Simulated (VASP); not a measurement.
# InRh (P4/mmm) in VASP: a series of runs

The runs below take InRh through single point, with r2SCAN.

Everything below comes from runs of VASP 6.6.1. Logs are shortened: lines on timing, memory, paths and dates and some standing lists are left out, and cuts for length are marked.

### 1 The cell of the first run

It takes space group P4/mmm (No. 123, tetragonal). The conventional cell has a = 3.196 Å, b = 3.196 Å, c = 3.260 Å, α = 90.00°, β = 90.00°, γ = 90.00°. Within 3.7 Å of In (site symmetry 4/mmm) lie 8 Rh at 2.79 Å and 6 In at 3.20 to 3.26 Å. Rh (site symmetry 4/mmm) has 8 In at 2.79 Å and 6 Rh at 3.20 to 3.26 Å within 3.7 Å.

### 2 Single point, r2SCAN (strain +0.0200 x Voigt [1, 0, 0, 0, 0, 0])

POSCAR reads:

```
InRh
1.0
    3.2599200000      0.0000000000      0.0000000000
    0.0000000000      3.1960000000      0.0000000000
    0.0000000000      0.0000000000      3.1960000000
In Rh
1 1
Direct
    0.5000000000      0.5000000000      0.5000000000
    0.0000000000      0.0000000000      0.0000000000
```

INCAR.step1 reads:

```
ALGO     = Normal         # electronic algorithm
EDIFF    = 1E-4           # SCF threshold, eV
ENCUT    = 520            # plane-wave cutoff, eV
GGA      = PE             # functional
ISMEAR   = 0              # smearing method
LASPH    = True           # aspherical terms in the spheres
LCHARG   = False          # write CHGCAR
LREAL    = False          # projectors in reciprocal space
LWAVE    = True           # write WAVECAR
NBANDS   = 21             # bands
NELM     = 60             # most SCF steps
PREC     = Accurate       # precision mode
SIGMA    = 0.15           # smearing width, eV
```

INCAR.step2 reads:

```
ALGO     = Normal         # electronic algorithm
EDIFF    = 1E-6           # SCF threshold, eV
ENCUT    = 520            # plane-wave cutoff, eV
ISIF     = 2              # what is computed and relaxed
ISMEAR   = 0              # smearing method
ISTART   = 1            
LASPH    = True           # aspherical terms in the spheres
LCHARG   = False          # write CHGCAR
LMIXTAU  = True         
LREAL    = False          # projectors in reciprocal space
LWAVE    = False          # write WAVECAR
METAGGA  = R2SCAN         # meta-GGA
NBANDS   = 21             # bands
NELM     = 60             # most SCF steps
PREC     = Accurate       # precision mode
SIGMA    = 0.15           # smearing width, eV
```

KPOINTS reads:

```
k-points
0
Gamma
  16 16 16
```

Potentials or basis: VASP PAW PBE potentials, release 64 (In_d, Rh_pv).

Started as:

```
$ cat potpaw_PBE.64/In_d/POTCAR potpaw_PBE.64/Rh_pv/POTCAR > POTCAR
$ cp INCAR.step1 INCAR
$ mpirun -np 1 vasp_std > vasp.out
$ cp INCAR.step2 INCAR
$ mpirun -np 1 vasp_std > vasp.out
```

OUTCAR:

```text
EDIFF = 1E-6
   ENCUT = 520
   ISIF = 2
   ISMEAR = 0
   ISTART = 1
   LASPH = True
   LREAL = False
   METAGGA = R2SCAN
   NELM = 60
   PREC = Accurate

 ion  position               nearest neighbor table
   1  0.500  0.500  0.500-   2 2.79   2 2.79   2 2.79   2 2.79   2 2.79   2 2.79   2 2.79   2 2.79

   2  0.000  0.000  0.000-   1 2.79   1 2.79   1 2.79   1 2.79   1 2.79   1 2.79   1 2.79   1 2.79

  LATTYP: Found a simple tetragonal cell.
 ALAT       =     3.1960000000
 C/A-ratio  =     1.0200000000

  Lattice vectors:

 A1 = (   0.0000000000,   3.1960000000,   0.0000000000)
 A2 = (   0.0000000000,   0.0000000000,   3.1960000000)
 A3 = (   3.2599200000,   0.0000000000,   0.0000000000)

Analysis of symmetry for initial positions (statically):
=====================================================================
 Subroutine PRICEL returns:
 Original cell was already a primitive cell.

 Routine SETGRP: Setting up the symmetry group for a
 simple tetragonal supercell.

 Subroutine GETGRP returns: Found 16 space group operations
 (whereof 16 operations were pure point group operations)
 out of a pool of 16 trial point group operations.

The static configuration has the point symmetry D_4h.

Analysis of symmetry for dynamics (positions and initial velocities):
=====================================================================
 Subroutine PRICEL returns:
 Original cell was already a primitive cell.

 Routine SETGRP: Setting up the symmetry group for a
 simple tetragonal supercell.

 Subroutine GETGRP returns: Found 16 space group operations
 (whereof 16 operations were pure point group operations)
 out of a pool of 16 trial point group operations.

The dynamic configuration has the point symmetry D_4h.

 Subroutine INISYM returns: Found 16 space group operations
 (whereof 16 operations are pure point group operations),
 and found     1 'primitive' translations

----------------------------------------------------------------------------------------

                                     Primitive cell

  volume of cell :      33.2982

  direct lattice vectors                    reciprocal lattice vectors
     3.259920000  0.000000000  0.000000000     0.306755994  0.000000000  0.000000000
     0.000000000  3.196000000  0.000000000     0.000000000  0.312891114  0.000000000
     0.000000000  0.000000000  3.196000000     0.000000000  0.000000000  0.312891114

  length of vectors
     3.259920000  3.196000000  3.196000000     0.306755994  0.312891114  0.312891114

  position of ions in fractional coordinates (direct lattice)
     0.500000000  0.500000000  0.500000000
     0.000000000  0.000000000  0.000000000

  ion indices of the primitive-cell ions
   primitive index   ion index
                 1           1
                 2           2

----------------------------------------------------------------------------------------

 KPOINTS: k-points

Automatic generation of k-mesh.
 Grid dimensions read from file:
 generate k-points for:   16   16   16

 Generating k-lattice:

  Cartesian coordinates                     Fractional coordinates (reciprocal lattice)
     0.019172250  0.000000000  0.000000000     0.062500000  0.000000000  0.000000000
     0.000000000  0.019555695  0.000000000     0.000000000  0.062500000  0.000000000
     0.000000000  0.000000000  0.019555695     0.000000000  0.000000000  0.062500000

  Length of vectors
     0.019172250  0.019555695  0.019555695

  Shift w.r.t. Gamma in fractional coordinates (k-lattice)
     0.000000000  0.000000000  0.000000000

 Subroutine IBZKPT returns following result:
 ===========================================

 Found    405 irreducible k-points:

 Following reciprocal coordinates:
            Coordinates               Weight
  0.000000  0.000000  0.000000      1.000000
  0.062500  0.000000  0.000000      2.000000
  0.125000  0.000000  0.000000      2.000000
  0.187500  0.000000  0.000000      2.000000
  0.250000  0.000000  0.000000      2.000000
  0.312500  0.000000  0.000000      2.000000
[... 16 lines left out ...]
  0.250000  0.125000  0.000000      8.000000
  0.312500  0.125000  0.000000      8.000000
 [... further k-points ...]
   k-points           NKPTS =    405   k-points in BZ     NKDIM =    405   number of bands    NBANDS=     21
   number of dos      NEDOS =    301   number of ions     NIONS =      2
   total plane-waves  NPLWV =  13824
   dimension x,y,z NGX =    24 NGY =   24 NGZ =   24
   dimension x,y,z NGXF=    48 NGYF=   48 NGZF=   48
   ions per type =               1   1
   NGX,Y,Z   is equivalent  to a cutoff of  12.24, 12.48, 12.48 a.u.
   NGXF,Y,Z  is equivalent  to a cutoff of  24.48, 24.97, 24.97 a.u.
 SYSTEM =  unknown system
   PREC   = accura    normal or accurate (medium, high low for compatibility)
   ISTART =      1    job   : 0-new  1-cont  2-samecut
   ICHARG =      0    charge: 1-file 2-atom 10-const
   ISPIN  =      1    spin polarized calculation?
   LNONCOLLINEAR =      F non collinear calculations
   LSORBIT =      F    spin-orbit coupling
   LASPH  =      T    aspherical Exc in radial PAW
   ENCUT  =  520.0 eV  38.22 Ry    6.18 a.u.   6.06  5.94  5.94*2*pi/ulx,y,z
   NELM   =     60;   NELMIN=  2; NELMDL=  0     # of ELM steps
   EDIFF  = 0.1E-05   stopping-criterion for ELM
   LREAL  =      F    real-space projection
   EDIFFG = 0.1E-04   stopping-criterion for IOM
   NSW    =      0    number of steps for IOM
   IBRION =     -1    ionic relax: 0-MD 1-quasi-New 2-CG
   NFREE  =      0    steps in history (QN), initial steepest desc. (CG)
   ISIF   =      2    stress and relaxation
   ISYM   =      2    0-nonsym 1-usesym 2-fastsym
   POTIM  = 0.5000    time-step for ionic-motion
   TEBEG  =    0.0;   TEEND  =   0.0 temperature during run
   PSTRESS=    0.0 pullay stress
   NELECT =      28.0000    total number of electrons
   NUPDOWN=      -1.0000    fix difference up-down
   EMIN   =  10.00;   EMAX   =-10.00  energy-range for DOS
   EFERMI =   0.00;   METHOD = LEGACY
   ISMEAR =     0;   SIGMA  =   0.15  broadening in eV -4-tet -1-fermi 0-gaus
   EFERMI_NEDOS =   21; number of points for ismear=-14 and -15
   IALGO  =     38    algorithm
   IMIX   =      4    mixing-type and parameters
     AMIX     =   0.40;   BMIX     =  1.00
     AMIX_MAG =   1.60;   BMIX_MAG =  1.00
  volume/ion in A,a.u.               =      16.65       112.35
  Fermi-wavevector in a.u.,A,eV,Ry     =   1.545209  2.920022 32.486252  2.387672
  Thomas-Fermi vector in A             =   2.650621
   LORBIT       =      0    0 simple, 1 ext, 2 COOP (PROOUT), +10 PAW based schemes
   METAGGA = R2SCAN    functional components
   LHFCALC =     F    Hartree Fock is set to
   AEXX    =    0.0000 exact exchange contribution
   IVDW    =     0    specifies the selected vdW correction
   LEPSILON=     F    determine dielectric tensor
   LRPA    =     F    only Hartree local field effects (RPA)
 non-spin polarized calculation
 Gauss-broadening in eV      SIGMA  =   0.15
  energy-cutoff  :      520.00
  volume of cell :       33.30
 maximum number of plane-waves:       920
   NGX = 13   NGY = 11   NGZ = 11

 number of electron      28.0000002 magnetization

 Free energy of the ion-electron system (eV)
  ---------------------------------------------------
  ext. energy  EPLUGINS =         0.00000000
  ---------------------------------------------------
  free energy    TOTEN  =       -47.72664456 eV

  energy without entropy =      -47.71541500  energy(sigma->0) =      -47.72102978

 E-fermi :  11.2055     XC(G=0): -13.7564

 val. band max:       11.2031801456   @ k =   0.5000   0.4375   0.1875
 cond. band min:      11.2086151018   @ k =   0.3125   0.5000   0.2500
 fundamental gap:      0.0054349562
 Fermi energy:        11.2055162474

 k-point     1 :       0.0000    0.0000    0.0000
  band No.  band energies     occupation
      1     -36.3305      2.00000
      2     -36.3305      2.00000
      3     -36.3203      2.00000
      4      -4.3694      2.00000
      5      -4.3318      2.00000
      6      -3.8608      2.00000
[... 13 lines left out ...]
     20      23.2478      0.00000
     21      27.7239      0.00000

 k-point     2 :       0.0625    0.0000    0.0000
  band No.  band energies     occupation
      1     -36.3304      2.00000
      2     -36.3304      2.00000
      3     -36.3226      2.00000
      4      -4.3666      2.00000
      5      -4.3170      2.00000
      6      -3.8647      2.00000
[... 13 lines left out ...]
     20      23.2761      0.00000
     21      27.6739      0.00000

 k-point     3 :       0.1250    0.0000    0.0000
  band No.  band energies     occupation
      1     -36.3299      2.00000
      2     -36.3299      2.00000
      3     -36.3291      2.00000
      4      -4.3588      2.00000
      5      -4.2749      2.00000
      6      -3.8757      2.00000
[... 13 lines left out ...]
     20      24.4097      0.00000
     21      27.5511      0.00000

 k-point     4 :       0.1875    0.0000    0.0000
  band No.  band energies     occupation
      1     -36.3388      2.00000
      2     -36.3293      2.00000
      3     -36.3293      2.00000
      4      -4.3470      2.00000
      5      -4.2119      2.00000
      6      -3.8921      2.00000
[... 13 lines left out ...]
     20      26.1586      0.00000
     21      27.4073      0.00000

 k-point     5 :       0.2500    0.0000    0.0000
  band No.  band energies     occupation
      1     -36.3503      2.00000
      2     -36.3285      2.00000
      3     -36.3285      2.00000
      4      -4.3330      2.00000
      5      -4.1378      2.00000
      6      -3.9113      2.00000
[... 13 lines left out ...]
     20      27.2792      0.00000
     21      27.6037      0.00000
[... 382 lines left out ...]
     20      25.1614      0.00000
     21      26.9920      0.00000

 k-point    22 :       0.1875    0.1250    0.0000
  band No.  band energies     occupation
      1     -36.3402      2.00000
      2     -36.3377      2.00000
      3     -36.3284      2.00000
      4      -4.3041      2.00000
      5      -4.1791      2.00000
      6      -3.9220      2.00000
[... 13 lines left out ...]
     20      25.8940      0.00000
     21      26.7382      0.00000

 k-point    23 :       0.2500    0.1250    0.0000
  band No.  band energies     occupation
      1     -36.3493      2.00000
      2     -36.3391      2.00000
      3     -36.3276      2.00000
      4      -4.2904      2.00000
      5      -4.1059      2.00000
      6      -3.9474      2.00000
[... 13 lines left out ...]
     20      25.3446      0.00000
     21      27.2604      0.00000

 k-point    24 :       0.3125    0.1250    0.0000
  band No.  band energies     occupation
      1     -36.3606      2.00000
      2     -36.3383      2.00000
      3     -36.3268      2.00000
      4      -4.2773      2.00000
      5      -4.0322      2.00000
      6      -3.9723      2.00000
[... 13 lines left out ...]
     20      25.0377      0.00000
     21      26.8615      0.00000

 [... further k-points ...]
[... 5 lines left out ...]
  --------------------------------------------------------------------------------------
  -------------------------------------------------------------------------------------
  Total       -0.1527561     -0.3000198     -0.3000198      0.0000000      0.0000000      0.0000000
  in kB       -7.3500225    -14.4357743    -14.4357743      0.0000000      0.0000000      0.0000000
  external PRESSURE =     -12.0738571 kB  Pullay stress =       0.0000000 kB

 VOLUME and BASIS-vectors are now :
 -----------------------------------------------------------------------------
  energy-cutoff  :      520.00
  volume of cell :       33.30
      direct lattice vectors                 reciprocal lattice vectors
     3.259920000  0.000000000  0.000000000     0.306755994  0.000000000  0.000000000
     0.000000000  3.196000000  0.000000000     0.000000000  0.312891114  0.000000000
     0.000000000  0.000000000  3.196000000     0.000000000  0.000000000  0.312891114

 POSITION                                       TOTAL-FORCE (eV/Angst)
 -----------------------------------------------------------------------------------
      1.62996      1.59800      1.59800         0.000000      0.000000      0.000000
      0.00000      0.00000      0.00000         0.000000      0.000000      0.000000
 -----------------------------------------------------------------------------------
    total drift:                                0.000000      0.000000     -0.000000

  FREE ENERGIE OF THE ION-ELECTRON SYSTEM (eV)
  ---------------------------------------------------
  free  energy   TOTEN  =       -47.7266445633 eV

  energy  without entropy=      -47.7154149967  energy(sigma->0) =      -47.72102978
```

Wall time 4.4 min (1 thread of Intel Xeon Platinum 8559C (Emerald Rapids), shared host); peak memory 0.37 GiB.

What came out:

| Property | Result |
| --- | --- |
| Free energy | -47.7266 eV |
| Pressure | -1.2 GPa |
| Band gap on the k mesh | zero (bands 14 and 15 overlap by 2.18 eV) |

Stress tensor (GPa, compression positive):
```
-0.74  0.00  0.00
 0.00 -1.44  0.00
 0.00  0.00 -1.44
```

Caveat: the cell differs from its parent crystal (strain +0.0200 x Voigt [1, 0, 0, 0, 0, 0]); the PAW data sets were made with another functional, which shifts forces and pressure a little; spin-orbit coupling is left out, which moves the levels of the heavy elements.

### 3 Single point, r2SCAN (strain +0.0050 x Voigt [1, 0, 0, 0, 0, 0])

Edit POSCAR of step 2 so:

```diff
@@ -2,3 +2,3 @@
 1.0
-    3.2599200000      0.0000000000      0.0000000000
+    3.2119800000      0.0000000000      0.0000000000
     0.0000000000      3.1960000000      0.0000000000
```

INCAR.step1 reads:

```
SYSTEM = InRh
PREC     = Accurate       ! precision mode
ENCUT    = 520            ! plane-wave cutoff, eV
ISMEAR   = 0              ! smearing method
SIGMA    = 0.15           ! smearing width, eV
LREAL    = .FALSE.        ! projectors in reciprocal space
LASPH    = .TRUE.         ! aspherical terms in the spheres
NELM     = 60             ! most SCF steps
NBANDS   = 21             ! bands
GGA      = PE             ! functional
ALGO     = Normal         ! electronic algorithm
EDIFF    = 1E-4           ! SCF threshold, eV
LWAVE    = .TRUE.         ! write WAVECAR
LCHARG   = .FALSE.        ! write CHGCAR
```

INCAR.step2 reads:

```
SYSTEM = InRh
PREC     = Accurate       ! precision mode
ENCUT    = 520            ! plane-wave cutoff, eV
EDIFF    = 1E-7           ! SCF threshold, eV
ISMEAR   = 0              ! smearing method
SIGMA    = 0.15           ! smearing width, eV
LREAL    = .FALSE.        ! projectors in reciprocal space
LASPH    = .TRUE.         ! aspherical terms in the spheres
NELM     = 60             ! most SCF steps
ALGO     = Normal         ! electronic algorithm
ISIF     = 2              ! what is computed and relaxed
LWAVE    = .FALSE.        ! write WAVECAR
LCHARG   = .TRUE.         ! write CHGCAR
METAGGA  = R2SCAN         ! meta-GGA
LMIXTAU  = .TRUE.       
LELF     = .TRUE.         ! ELF
LVHAR    = .TRUE.       
NBANDS   = 21             ! bands
ISTART   = 1
```

KPOINTS reads:

```
regular mesh
0
G
  16 16 16
  0 0 0
```

Potentials or basis: VASP PAW PBE potentials, release 64 (In_d, Rh_pv).

Started as:

```
$ cat potpaw_PBE.64/In_d/POTCAR potpaw_PBE.64/Rh_pv/POTCAR > POTCAR
$ cp INCAR.step1 INCAR
$ mpirun -np 1 vasp_std > vasp.out
$ cp INCAR.step2 INCAR
$ mpirun -np 1 vasp_std > vasp.out
```

OUTCAR:

```text
SYSTEM = InRh
   PREC = Accurate
   ENCUT = 520
   EDIFF = 1E-7
   ISMEAR = 0
   LREAL = .FALSE.
   LASPH = .TRUE.
   NELM = 60
   ISIF = 2
   METAGGA = R2SCAN
   ISTART = 1

 ion  position               nearest neighbor table
   1  0.500  0.500  0.500-   2 2.77   2 2.77   2 2.77   2 2.77   2 2.77   2 2.77   2 2.77   2 2.77

   2  0.000  0.000  0.000-   1 2.77   1 2.77   1 2.77   1 2.77   1 2.77   1 2.77   1 2.77   1 2.77

  LATTYP: Found a simple tetragonal cell.
 ALAT       =     3.1960000000
 C/A-ratio  =     1.0050000000

  Lattice vectors:

 A1 = (   0.0000000000,   3.1960000000,   0.0000000000)
[... 191 lines left out ...]
      5      -4.1450      2.00000
      6      -3.6359      2.00000
[... 565 lines left out ...]
     20      25.2822      0.00000
     21      27.2290      0.00000

 [... further k-points ...]
[... 5 lines left out ...]
  --------------------------------------------------------------------------------------
  -------------------------------------------------------------------------------------
  Total        0.2956822      0.2610044      0.2610044      0.0000000      0.0000000     -0.0000000
  in kB       14.4394064     12.7459451     12.7459451      0.0000000      0.0000000     -0.0000000
  external PRESSURE =      13.3104322 kB  Pullay stress =       0.0000000 kB

 VOLUME and BASIS-vectors are now :
 -----------------------------------------------------------------------------
  energy-cutoff  :      520.00
  volume of cell :       32.81
      direct lattice vectors                 reciprocal lattice vectors
     3.211980000  0.000000000  0.000000000     0.311334442  0.000000000  0.000000000
     0.000000000  3.196000000  0.000000000     0.000000000  0.312891114  0.000000000
     0.000000000  0.000000000  3.196000000     0.000000000  0.000000000  0.312891114

 POSITION                                       TOTAL-FORCE (eV/Angst)
 -----------------------------------------------------------------------------------
      1.60599      1.59800      1.59800         0.000000      0.000000      0.000000
      0.00000      0.00000      0.00000         0.000000      0.000000      0.000000
 -----------------------------------------------------------------------------------
    total drift:                                0.000000      0.000000     -0.000000

  FREE ENERGIE OF THE ION-ELECTRON SYSTEM (eV)
  ---------------------------------------------------
  free  energy   TOTEN  =       -47.7251811099 eV

  energy  without entropy=      -47.7125070040  energy(sigma->0) =      -47.71884406
```

OUTCAR.step1:

```text
SYSTEM = InRh
   PREC = Accurate
   ENCUT = 520
   ISMEAR = 0
   LREAL = .FALSE.
   LASPH = .TRUE.
[... 800 lines left out ...]
      1.60599      1.59800      1.59800         0.000000      0.000000      0.000000
      0.00000      0.00000      0.00000         0.000000      0.000000      0.000000
 -----------------------------------------------------------------------------------
    total drift:                                0.000000      0.000000     -0.000000

  FREE ENERGIE OF THE ION-ELECTRON SYSTEM (eV)
  ---------------------------------------------------
  free  energy   TOTEN  =       -10.5903411038 eV

  energy  without entropy=      -10.5765619740  energy(sigma->0) =      -10.58345154
```

It took 6.4 min on 1 thread of Intel Xeon 8259CL, shared host; peak memory 0.37 GiB.

What came out:

* Free energy: -47.7252 eV
* Pressure: 1.3 GPa
* Band gap on the k mesh: zero (bands 14 and 15 overlap by 2.24 eV)

Stress tensor (GPa, compression positive):
```
1.44 0.00 0.00
0.00 1.27 0.00
0.00 0.00 1.27
```

Caveat: the cell differs from its parent crystal (strain +0.0050 x Voigt [1, 0, 0, 0, 0, 0]); the PAW data sets were made with another functional, which shifts forces and pressure a little; spin-orbit coupling is left out, which moves the levels of the heavy elements.

(Continued in part 2 of 2.)
